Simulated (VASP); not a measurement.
Sc8Cl7 (a cell with a defect), 15 atoms in the cell. The cell holds a defect, 15 atoms: a = 7.040 Å, b = 7.040 Å, c = 9.250 Å, α = 79.03°, β = 100.97°, γ = 120.00°. 

```yaml
Program: VASP 6.6.1
Task: single point
Functional: PBE
Potentials_or_basis: VASP PAW PBE potentials, release 64 (Cl, Sc_sv)
Cutoff: 520 eV
k_mesh: 2 × 2 × 2
Occupations: methfessel-paxton, width 0.15 eV
Spin: no spin polarisation
Dipole_correction: no
Further_INCAR_settings: LREAL = Auto; ALGO = Fast; EDIFF = 1e-06; NBANDS = 82
```

Potentials or basis: VASP PAW PBE potentials, release 64 (Cl, Sc_sv).

Launch:

```console
$ cat potpaw_PBE.64/Cl/POTCAR potpaw_PBE.64/Sc_sv/POTCAR > POTCAR
$ mpirun -np 1 vasp_std > vasp.out
```

Hardware: 1 thread of Intel(R) Xeon(R) Platinum 8488C (Sapphire Rapids), with other jobs on the host.

Q: Estimate the wall time of this run.

A: It took 19 min on 1 thread of Intel(R) Xeon(R) Platinum 8488C (Sapphire Rapids) (shared host), peak memory 0.53 GiB. Counts: scf iterations 25, k points 8.
